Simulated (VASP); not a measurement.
# TiRh (Pm-3m) in VASP: relaxation of cell and atoms with PBEsol

Aim: the relaxation of cell and atoms of TiRh with PBEsol.

Everything below comes from runs of VASP 6.6.1. Logs are shortened: lines on timing, memory, paths and dates and some standing lists are left out, and cuts for length are marked.

## (1) The cell of the first run

It takes space group Pm-3m (No. 221, cubic). The conventional cell has a = 3.115 Å, b = 3.115 Å, c = 3.115 Å, α = 90.00°, β = 90.00°, γ = 90.00°. Within 3.6 Å of Ti (site symmetry m-3m) lie 8 Rh at 2.70 Å and 6 Ti at 3.12 Å. Within 3.6 Å of Rh (site symmetry m-3m) lie 8 Ti at 2.70 Å and 6 Rh at 3.12 Å.

## (2) Relaxation of cell and atoms, PBEsol

The input, INCAR:

```
SYSTEM = TiRh
PREC = Accurate
ENCUT = 500
EDIFF = 1E-7
ISMEAR = -1
SIGMA = 0.05
LREAL = .FALSE.
LASPH = .TRUE.
NELM = 120
ALGO = Normal
ISIF = 3
LWAVE = .FALSE.
LCHARG = .FALSE.
GGA = PS
IBRION = 2
NSW = 80
EDIFFG = -0.02
GGA_COMPAT = .FALSE.
NELMIN = 4
```

The input, KPOINTS:

```
regular mesh
0
G
  7 7 7
  0 0 0
```

The input, POSCAR:

```
TiRh
1.0
    3.1152020000      0.0000000000      0.0000000000
    0.0000000000      3.1152020000      0.0000000000
    0.0000000000      0.0000000000      3.1152020000
Ti Rh
1 1
Direct
    0.5000000000      0.5000000000      0.5000000000
    0.0000000000      0.0000000000      0.0000000000
```

Potentials or basis: VASP PAW PBE potentials, release 64 (Ti_sv, Rh_pv).

The run is started by

```bash
> cat potpaw_PBE.64/Ti_sv/POTCAR potpaw_PBE.64/Rh_pv/POTCAR > POTCAR
> mpirun -np 1 vasp_std > vasp.out
```

OUTCAR:

```text
SYSTEM = TiRh
   PREC = Accurate
   ENCUT = 500
   EDIFF = 1E-7
   ISMEAR = -1
   LREAL = .FALSE.
   LASPH = .TRUE.
   NELM = 120
   ISIF = 3
   GGA = PS
   IBRION = 2
   NSW = 80
   EDIFFG = -0.02
   NELMIN = 4

 ion  position               nearest neighbor table
   1  0.500  0.500  0.500-   2 2.70   2 2.70   2 2.70   2 2.70   2 2.70   2 2.70   2 2.70   2 2.70

   2  0.000  0.000  0.000-   1 2.70   1 2.70   1 2.70   1 2.70   1 2.70   1 2.70   1 2.70   1 2.70

  LATTYP: Found a simple cubic cell.
 ALAT       =     3.1152020000

  Lattice vectors:

 A1 = (   3.1152020000,   0.0000000000,   0.0000000000)
 A2 = (   0.0000000000,   3.1152020000,   0.0000000000)
 A3 = (   0.0000000000,   0.0000000000,   3.1152020000)

Analysis of symmetry for initial positions (statically):
=====================================================================
 Subroutine PRICEL returns:
 Original cell was already a primitive cell.

 Routine SETGRP: Setting up the symmetry group for a
 simple cubic supercell.

 Subroutine GETGRP returns: Found 48 space group operations
 (whereof 48 operations were pure point group operations)
 out of a pool of 48 trial point group operations.

The static configuration has the point symmetry O_h .

Analysis of symmetry for dynamics (positions and initial velocities):
=====================================================================
 Subroutine PRICEL returns:
 Original cell was already a primitive cell.

 Routine SETGRP: Setting up the symmetry group for a
 simple cubic supercell.

 Subroutine GETGRP returns: Found 48 space group operations
 (whereof 48 operations were pure point group operations)
 out of a pool of 48 trial point group operations.

The dynamic configuration has the point symmetry O_h .

 Subroutine INISYM returns: Found 48 space group operations
 (whereof 48 operations are pure point group operations),
 and found     1 'primitive' translations

----------------------------------------------------------------------------------------

                                     Primitive cell

  volume of cell :      30.2314

  direct lattice vectors                    reciprocal lattice vectors
[... 66 lines left out ...]
   total plane-waves  NPLWV =  13824
   dimension x,y,z NGX =    24 NGY =   24 NGZ =   24
   dimension x,y,z NGXF=    48 NGYF=   48 NGZF=   48
   ions per type =               1   1
   NGX,Y,Z   is equivalent  to a cutoff of  12.81, 12.81, 12.81 a.u.
   NGXF,Y,Z  is equivalent  to a cutoff of  25.62, 25.62, 25.62 a.u.
 SYSTEM =  TiRh
   PREC   = accura    normal or accurate (medium, high low for compatibility)
   ISTART =      0    job   : 0-new  1-cont  2-samecut
   ICHARG =      2    charge: 1-file 2-atom 10-const
   ISPIN  =      1    spin polarized calculation?
   LNONCOLLINEAR =      F non collinear calculations
   LSORBIT =      F    spin-orbit coupling
   LASPH  =      T    aspherical Exc in radial PAW
   ENCUT  =  500.0 eV  36.75 Ry    6.06 a.u.   5.68  5.68  5.68*2*pi/ulx,y,z
   NELM   =    120;   NELMIN=  4; NELMDL= -5     # of ELM steps
   EDIFF  = 0.1E-06   stopping-criterion for ELM
   LREAL  =      F    real-space projection
   EDIFFG = -.2E-01   stopping-criterion for IOM
   NSW    =     80    number of steps for IOM
   IBRION =      2    ionic relax: 0-MD 1-quasi-New 2-CG
   NFREE  =      1    steps in history (QN), initial steepest desc. (CG)
   ISIF   =      3    stress and relaxation
   ISYM   =      2    0-nonsym 1-usesym 2-fastsym
   POTIM  = 0.5000    time-step for ionic-motion
   TEBEG  =    0.0;   TEEND  =   0.0 temperature during run
   PSTRESS=    0.0 pullay stress
   NELECT =      27.0000    total number of electrons
   NUPDOWN=      -1.0000    fix difference up-down
   EMIN   =  10.00;   EMAX   =-10.00  energy-range for DOS
   EFERMI =   0.00;   METHOD = LEGACY
   ISMEAR =    -1;   SIGMA  =   0.05  broadening in eV -4-tet -1-fermi 0-gaus
   EFERMI_NEDOS =   21; number of points for ismear=-14 and -15
   IALGO  =     38    algorithm
   IMIX   =      4    mixing-type and parameters
     AMIX     =   0.40;   BMIX     =  1.00
     AMIX_MAG =   1.60;   BMIX_MAG =  1.00
  volume/ion in A,a.u.               =      15.12       102.01
  Fermi-wavevector in a.u.,A,eV,Ry     =   1.576558  2.979262 33.817746  2.485534
  Thomas-Fermi vector in A             =   2.677373
   LORBIT       =      0    0 simple, 1 ext, 2 COOP (PROOUT), +10 PAW based schemes
   GGA     = PS    functional components
   LHFCALC =     F    Hartree Fock is set to
   AEXX    =    0.0000 exact exchange contribution
   IVDW    =     0    specifies the selected vdW correction
   LEPSILON=     F    determine dielectric tensor
   LRPA    =     F    only Hartree local field effects (RPA)
 conjugate gradient relaxation of ions
 non-spin polarized calculation
  energy-cutoff  :      500.00
  volume of cell :       30.23
 maximum number of plane-waves:       780
 NGX is ok and might be reduce to    24
   NGX = 11   NGY = 11   NGZ = 11

--------------------------------------- Ionic step        1  -------------------------------------------

 number of electron      27.0000005 magnetization

 Free energy of the ion-electron system (eV)
  ---------------------------------------------------
  ext. energy  EPLUGINS =         0.00000000
  ---------------------------------------------------
  free energy    TOTEN  =       -17.88856970 eV

  energy without entropy =      -17.85311904  energy(sigma->0) =      -17.87084437

------------------------ aborting loop because EDIFF is reached ----------------------------------------

  FORCE on cell =-STRESS in cart. coord.  units (eV):
  Direction    XX          YY          ZZ          XY          YZ          ZX
  --------------------------------------------------------------------------------------
  -------------------------------------------------------------------------------------
  Total       -1.5775527     -1.5775527     -1.5775527     -0.0000000      0.0000000      0.0000000
  in kB      -83.6056877    -83.6056877    -83.6056877     -0.0000000      0.0000000      0.0000000
  external PRESSURE =     -83.6056877 kB  Pullay stress =       0.0000000 kB
[... 59 lines left out ...]
--------------------------------------- Ionic step        3  -------------------------------------------

 number of electron      27.0000015 magnetization

 Free energy of the ion-electron system (eV)
  ---------------------------------------------------
  ext. energy  EPLUGINS =         0.00000000
  ---------------------------------------------------
  free energy    TOTEN  =       -17.92488864 eV

  energy without entropy =      -17.89185032  energy(sigma->0) =      -17.90836948

 E-fermi :  11.2370     XC(G=0): -13.2202

 val. band max:       11.2311473968   @ k =   0.2857   0.1429   0.0000
 cond. band min:      11.2592844892   @ k =   0.4286   0.2857   0.2857
 fundamental gap:      0.0281370923
 Fermi energy:        11.2369647929

 k-point     1 :       0.0000    0.0000    0.0000
  band No.  band energies     occupation
      1     -46.0580      2.00000
      2     -35.6699      2.00000
      3     -35.6699      2.00000
      4     -35.6699      2.00000
      5     -22.2855      2.00000
      6     -22.2855      2.00000
[... 418 lines left out ...]
  FREE ENERGIE OF THE ION-ELECTRON SYSTEM (eV)
  ---------------------------------------------------
  free  energy   TOTEN  =       -17.9248886372 eV

  energy  without entropy=      -17.8918503153  energy(sigma->0) =      -17.90836948

 reached required accuracy - stopping structural energy minimisation
```

OSZICAR:

```text
N       E                     dE             d eps       ncg     rms          rms(c)
DAV:   1     0.289300397598E+03    0.28930E+03   -0.15219E+04   688   0.182E+03
DAV:   2     0.579319326758E+00   -0.28872E+03   -0.28500E+03   708   0.526E+02
DAV:   3    -0.195551299714E+02   -0.20134E+02   -0.19790E+02  1198   0.122E+02
DAV:   4    -0.202784117383E+02   -0.72328E+00   -0.72029E+00   809   0.193E+01
[... 34 lines left out ...]
DAV:   8    -0.179248773484E+02    0.85075E-04   -0.82067E-03   993   0.760E-01    0.437E-02
DAV:   9    -0.179248916308E+02   -0.14282E-04   -0.86756E-05   703   0.883E-02    0.206E-02
DAV:  10    -0.179248889710E+02    0.26597E-05   -0.47313E-05   976   0.477E-02    0.379E-03
DAV:  11    -0.179248886882E+02    0.28286E-06   -0.14248E-06   898   0.104E-02    0.825E-04
DAV:  12    -0.179248886372E+02    0.50916E-07   -0.70218E-08   442   0.219E-03
   3 F= -.17924889E+02 E0= -.17908369E+02  d E =-.363189E-01
```

CONTCAR:

```text
TiRh
   1.00000000000000
     3.0694709312460646   -0.0000000000000000    0.0000000000000000
    -0.0000000000000000    3.0694709312460646    0.0000000000000000
     0.0000000000000000    0.0000000000000000    3.0694709312460646
  Ti              Rh
     1     1
Direct
     0.5000000000000000    0.5000000000000000    0.5000000000000000
     0.0000000000000000    0.0000000000000000    0.0000000000000000

  0.00000000E+00  0.00000000E+00  0.00000000E+00
  0.00000000E+00  0.00000000E+00  0.00000000E+00
```

Wall time 32 s (1 thread of Intel Xeon 8481C, shared host); peak memory 0.14 GiB.

Results:

```yaml
Free_energy: -17.9249 eV
Relaxed_volume: 14.46 Å³/atom
Relaxed_cell: a = 3.069 Å, b = 3.069 Å, c = 3.069 Å, α = 90.00°, β = 90.00°, γ = 90.00°
Space_group_after_relaxing_to_0.1_Å: Pm-3m (No. 221)
Energy_gained_by_relaxing: 18.2 meV/atom
Ionic_steps: 3
Pressure_after_relaxing: -0.2 GPa
Band_gap_on_the_k_mesh: zero (an odd number of electrons rules out a gap without spin polarisation)
```

The path:
| step | energy change (eV) | largest force (eV/Å) | pressure (GPa) | volume (Å³) |
| --- | --- | --- | --- | --- |
| 1 | 0.0000 | 0.0000 | -8.36 | 30.23 |
| 2 | 0.0622 | 0.0000 | 16.98 | 26.91 |
| 3 | -0.0363 | 0.0000 | -0.17 | 28.92 |

Final structure:
```
Ti Rh
1.0
     3.06947    0.00000    0.00000
     0.00000    3.06947    0.00000
     0.00000    0.00000    3.06947
Ti Rh
1 1
Cartesian
  1.5347 1.5347 1.5347
  0.0000 0.0000 0.0000
```

Levels at points of the mesh, in eV from the Fermi level:
| k point | band 10 | band 11 | band 12 | band 13 | band 14 | band 15 | band 16 | band 17 |
| --- | --- | --- | --- | --- | --- | --- | --- | --- |
| (0.00, 0.00, 0.00) | -5.53 | -2.52 | -2.52 | -2.52 | 0.79 | 0.79 | 2.57 | 2.57 |

Caveat: the PAW data sets were made with another functional, which shifts forces and pressure a little.

The gap in the log of VASP goes by the Fermi energy; the results here count the filled bands.